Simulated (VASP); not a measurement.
# TiOF (P4/mmm) in VASP: single point with PBEsol+D3(BJ)

Aim: the single point of TiOF with PBEsol+D3(BJ).

Program: VASP 6.6.1. These are calculated values, not measurements. Logs are shortened: lines on timing, memory, paths and dates and some standing lists are left out, and cuts for length are marked.

### Step 1. The cell of the first run

The structure is tetragonal, space group P4/mmm (No. 123). Conventional cell: a = 2.862 Å, b = 2.862 Å, c = 3.935 Å, α = 90.00°, β = 90.00°, γ = 90.00°. Ti (site symmetry 4/mmm) has 2 F at 1.97 Å and 4 O at 2.02 Å within 2.6 Å. Within 2.7 Å of O (site symmetry 4/mmm) lie 4 Ti at 2.02 Å. F (site symmetry 4/mmm) has 2 Ti at 1.97 Å within 2.6 Å.

### Step 2. Single point, PBEsol+D3(BJ)

Input file INCAR:

```
ALGO = Normal
EDIFF = 1E-6
ENCUT = 520
GGA = PS
ISIF = 2
ISMEAR = 1
IVDW = 12
LASPH = True
LCHARG = False
LREAL = False
LWAVE = False
NBANDS = 20
NELM = 80
PREC = Accurate
SIGMA = 0.15
```

Input file KPOINTS:

```
k-points
0
Gamma
  7 7 5
```

Input file POSCAR:

```
TiOF
1.0
    2.8624600000      0.0000000000      0.0000000000
    0.0000000000      2.8624600000      0.0000000000
    0.0000000000      0.0000000000      3.9352060000
Ti O F
1 1 1
Direct
    0.0000000000      0.0000000000      0.0000000000
    0.5000000000      0.5000000000      0.0000000000
    0.0000000000      0.0000000000      0.5000000000
```

Potentials or basis: VASP PAW PBE potentials, release 64 (Ti_sv, O, F).

Started as:

```bash
cat potpaw_PBE.64/Ti_sv/POTCAR potpaw_PBE.64/O/POTCAR potpaw_PBE.64/F/POTCAR > POTCAR
mpirun -np 1 vasp_std > vasp.out
```

OUTCAR:

```text
EDIFF = 1E-6
   ENCUT = 520
   GGA = PS
   ISIF = 2
   ISMEAR = 1
   IVDW = 12
   LASPH = True
   LREAL = False
   NELM = 80
   PREC = Accurate
 IVDW          = 12

 ion  position               nearest neighbor table
   1  0.000  0.000  0.000-   3 1.97   3 1.97   2 2.02   2 2.02   2 2.02   2 2.02
   2  0.500  0.500  0.000-   1 2.02   1 2.02   1 2.02   1 2.02
   3  0.000  0.000  0.500-   1 1.97   1 1.97

  LATTYP: Found a simple tetragonal cell.
 ALAT       =     2.8624600000
 C/A-ratio  =     1.3747636648

  Lattice vectors:

 A1 = (   2.8624600000,   0.0000000000,   0.0000000000)
 A2 = (   0.0000000000,   2.8624600000,   0.0000000000)
 A3 = (   0.0000000000,   0.0000000000,   3.9352060000)

Analysis of symmetry for initial positions (statically):
=====================================================================
 Subroutine PRICEL returns:
 Original cell was already a primitive cell.

 Routine SETGRP: Setting up the symmetry group for a
 simple tetragonal supercell.

 Subroutine GETGRP returns: Found 16 space group operations
 (whereof 16 operations were pure point group operations)
 out of a pool of 16 trial point group operations.

The static configuration has the point symmetry D_4h.

Analysis of symmetry for dynamics (positions and initial velocities):
=====================================================================
 Subroutine PRICEL returns:
 Original cell was already a primitive cell.

 Routine SETGRP: Setting up the symmetry group for a
 simple tetragonal supercell.

 Subroutine GETGRP returns: Found 16 space group operations
 (whereof 16 operations were pure point group operations)
 out of a pool of 16 trial point group operations.

The dynamic configuration has the point symmetry D_4h.

 Subroutine INISYM returns: Found 16 space group operations
 (whereof 16 operations are pure point group operations),
 and found     1 'primitive' translations

----------------------------------------------------------------------------------------

                                     Primitive cell

  volume of cell :      32.2438

  direct lattice vectors                    reciprocal lattice vectors
     2.862460000  0.000000000  0.000000000     0.349349860  0.000000000  0.000000000
     0.000000000  2.862460000  0.000000000     0.000000000  0.349349860  0.000000000
     0.000000000  0.000000000  3.935206000     0.000000000  0.000000000  0.254116303

[... 83 lines left out ...]
   ENCUT  =  520.0 eV  38.22 Ry    6.18 a.u.   5.32  5.32  7.32*2*pi/ulx,y,z
   NELM   =     80;   NELMIN=  2; NELMDL= -5     # of ELM steps
   EDIFF  = 0.1E-05   stopping-criterion for ELM
   LREAL  =      F    real-space projection
   EDIFFG = 0.1E-04   stopping-criterion for IOM
   NSW    =      0    number of steps for IOM
   IBRION =     -1    ionic relax: 0-MD 1-quasi-New 2-CG
   NFREE  =      0    steps in history (QN), initial steepest desc. (CG)
   ISIF   =      2    stress and relaxation
   ISYM   =      2    0-nonsym 1-usesym 2-fastsym
   POTIM  = 0.5000    time-step for ionic-motion
   TEBEG  =    0.0;   TEEND  =   0.0 temperature during run
   PSTRESS=    0.0 pullay stress
   NELECT =      25.0000    total number of electrons
   NUPDOWN=      -1.0000    fix difference up-down
   EMIN   =  10.00;   EMAX   =-10.00  energy-range for DOS
   EFERMI =   0.00;   METHOD = LEGACY
   ISMEAR =     1;   SIGMA  =   0.15  broadening in eV -4-tet -1-fermi 0-gaus
   EFERMI_NEDOS =   21; number of points for ismear=-14 and -15
   IALGO  =     38    algorithm
   IMIX   =      4    mixing-type and parameters
     AMIX     =   0.40;   BMIX     =  1.00
     AMIX_MAG =   1.60;   BMIX_MAG =  1.00
  volume/ion in A,a.u.               =      10.75        72.53
  Fermi-wavevector in a.u.,A,eV,Ry     =   1.503971  2.842093 30.775399  2.261928
  Thomas-Fermi vector in A             =   2.615011
   LORBIT       =      0    0 simple, 1 ext, 2 COOP (PROOUT), +10 PAW based schemes
   GGA     = PS    functional components
   LHFCALC =     F    Hartree Fock is set to
   AEXX    =    0.0000 exact exchange contribution
   IVDW    =    12    specifies the selected vdW correction
   LEPSILON=     F    determine dielectric tensor
   LRPA    =     F    only Hartree local field effects (RPA)
 non-spin polarized calculation
 Methfessel and Paxton  Order N= 1 SIGMA  =   0.15
  energy-cutoff  :      520.00
  volume of cell :       32.24
 maximum number of plane-waves:       886
 NGX is ok and might be reduce to    24
   NGX = 11   NGY = 11   NGZ = 15

 number of electron      25.0000007 magnetization

 Free energy of the ion-electron system (eV)
  ---------------------------------------------------
  ext. energy  EPLUGINS =         0.00000000
  ---------------------------------------------------
  free energy    TOTEN  =       -24.99684905 eV

  energy without entropy =      -25.00226429  energy(sigma->0) =      -24.99865413

 E-fermi :   6.9009     XC(G=0): -11.4048

 val. band max:        6.8324651017   @ k =   0.2857   0.2857   0.2000
 cond. band min:       7.0230288800   @ k =   0.2857   0.1429   0.0000
 fundamental gap:      0.1905637783
 Fermi energy:         6.9009453244

 k-point     1 :       0.0000    0.0000    0.0000
  band No.  band energies     occupation
      1     -51.4768      2.00000
      2     -27.9941      2.00000
      3     -27.5669      2.00000
      4     -27.5669      2.00000
      5     -18.5598      2.00000
      6     -13.6999      2.00000
[... 541 lines left out ...]
     19      15.3432      0.00000
     20      18.4719      0.00000

 [... further k-points ...]

------------------------ aborting loop because EDIFF is reached ----------------------------------------

 Edisp (eV)   -0.58461

 E8    (eV) :    -0.3679

  FORCE on cell =-STRESS in cart. coord.  units (eV):
  Direction    XX          YY          ZZ          XY          YZ          ZX
  --------------------------------------------------------------------------------------
  -------------------------------------------------------------------------------------
  Total      -1.29306    -1.29306    -0.96131     0.00000     0.00000     0.00000
  in kB     -64.25155   -64.25155   -47.76716     0.00000     0.00000     0.00000
  external pressure =      -58.76 kB  Pullay stress =        0.00 kB

 VOLUME and BASIS-vectors are now :
 -----------------------------------------------------------------------------
  energy-cutoff  :      520.00
  volume of cell :       32.24
      direct lattice vectors                 reciprocal lattice vectors
     2.862460000  0.000000000  0.000000000     0.349349860  0.000000000  0.000000000
     0.000000000  2.862460000  0.000000000     0.000000000  0.349349860  0.000000000
     0.000000000  0.000000000  3.935206000     0.000000000  0.000000000  0.254116303

 POSITION                                       TOTAL-FORCE (eV/Angst)
 -----------------------------------------------------------------------------------
      0.00000      0.00000      0.00000         0.000000      0.000000      0.000000
      1.43123      1.43123      0.00000         0.000000      0.000000      0.000000
      0.00000      0.00000      1.96760         0.000000      0.000000      0.000000
 -----------------------------------------------------------------------------------
    total drift:                                0.000000     -0.000000     -0.000000

  FREE ENERGIE OF THE ION-ELECTRON SYSTEM (eV)
  ---------------------------------------------------
  free  energy   TOTEN  =       -25.5814602577 eV

  energy  without entropy=      -25.5868755006  energy(sigma->0) =      -25.58326534
```

OSZICAR:

```text
N       E                     dE             d eps       ncg     rms          rms(c)
DAV:   1     0.268409548643E+03    0.26841E+03   -0.13031E+04  1200   0.140E+03
DAV:   2    -0.771545336557E+01   -0.27613E+03   -0.26236E+03  1272   0.415E+02
DAV:   3    -0.289290265733E+02   -0.21214E+02   -0.20974E+02  1412   0.119E+02
DAV:   4    -0.297999654638E+02   -0.87094E+00   -0.86920E+00  1660   0.215E+01
DAV:   5    -0.298100542095E+02   -0.10089E-01   -0.10087E-01  1336   0.226E+00    0.178E+01
DAV:   6    -0.251875697648E+02    0.46225E+01   -0.21242E+01  1440   0.553E+01    0.644E+00
DAV:   7    -0.250275917711E+02    0.15998E+00   -0.19316E+00  1384   0.122E+01    0.493E+00
DAV:   8    -0.250101511631E+02    0.17441E-01   -0.45503E-01  1468   0.722E+00    0.103E+00
DAV:   9    -0.249965598633E+02    0.13591E-01   -0.70284E-02  1312   0.315E+00    0.366E-01
DAV:  10    -0.249970295921E+02   -0.46973E-03   -0.97507E-03  1372   0.974E-01    0.104E-01
DAV:  11    -0.249968284574E+02    0.20113E-03   -0.76766E-04  1404   0.216E-01    0.411E-02
DAV:  12    -0.249968593834E+02   -0.30926E-04   -0.21751E-04  1320   0.173E-01    0.525E-02
DAV:  13    -0.249968475991E+02    0.11784E-04   -0.32883E-05  1364   0.663E-02    0.104E-02
DAV:  14    -0.249968489738E+02   -0.13747E-05   -0.29922E-06  1256   0.148E-02    0.425E-03
DAV:  15    -0.249968490458E+02   -0.72038E-07   -0.28216E-07   880   0.458E-03
   1 F= -.25581460E+02 E0= -.25583265E+02  d E =0.541524E-02
```

stdout:

```text
POSCAR found type information on POSCAR TiO F
 POSCAR found :  3 types and       3 ions
 scaLAPACK will be used
 -----------------------------------------------------------------------------
|                                                                             |
|                                                                             |
|     You enforced a specific xc type in the INCAR file but a different       |
|     I HOPE YOU KNOW WHAT YOU ARE DOING!                                     |
|                                                                             |
 -----------------------------------------------------------------------------

 LDA part: xc-table for (Slater+PW92), standard interpolation
 POSCAR, INCAR and KPOINTS ok, starting setup
 FFT: planning ... GRIDC
 FFT: planning ... GRID_SOFT
 FFT: planning ... GRID
 WAVECAR not read
 entering main loop
```

Wall time 15 s (1 thread of Intel Xeon Platinum 8488C (Sapphire Rapids), shared host); peak memory 0.16 GiB.

Results:

* Free energy: -25.5815 eV
* Pressure: -5.9 GPa
* Dispersion energy per atom: -0.195 eV

Caveat: the PAW data sets were made with another functional, which shifts forces and pressure a little; an odd number of electrons without spin polarisation forces a metal; a magnetic or distorted state may lie lower; semilocal functionals often make such compounds metallic where correlation or magnetic order opens a gap, which also shifts bond lengths; pairwise dispersion overbinds metals, which lowers pressure and volume.
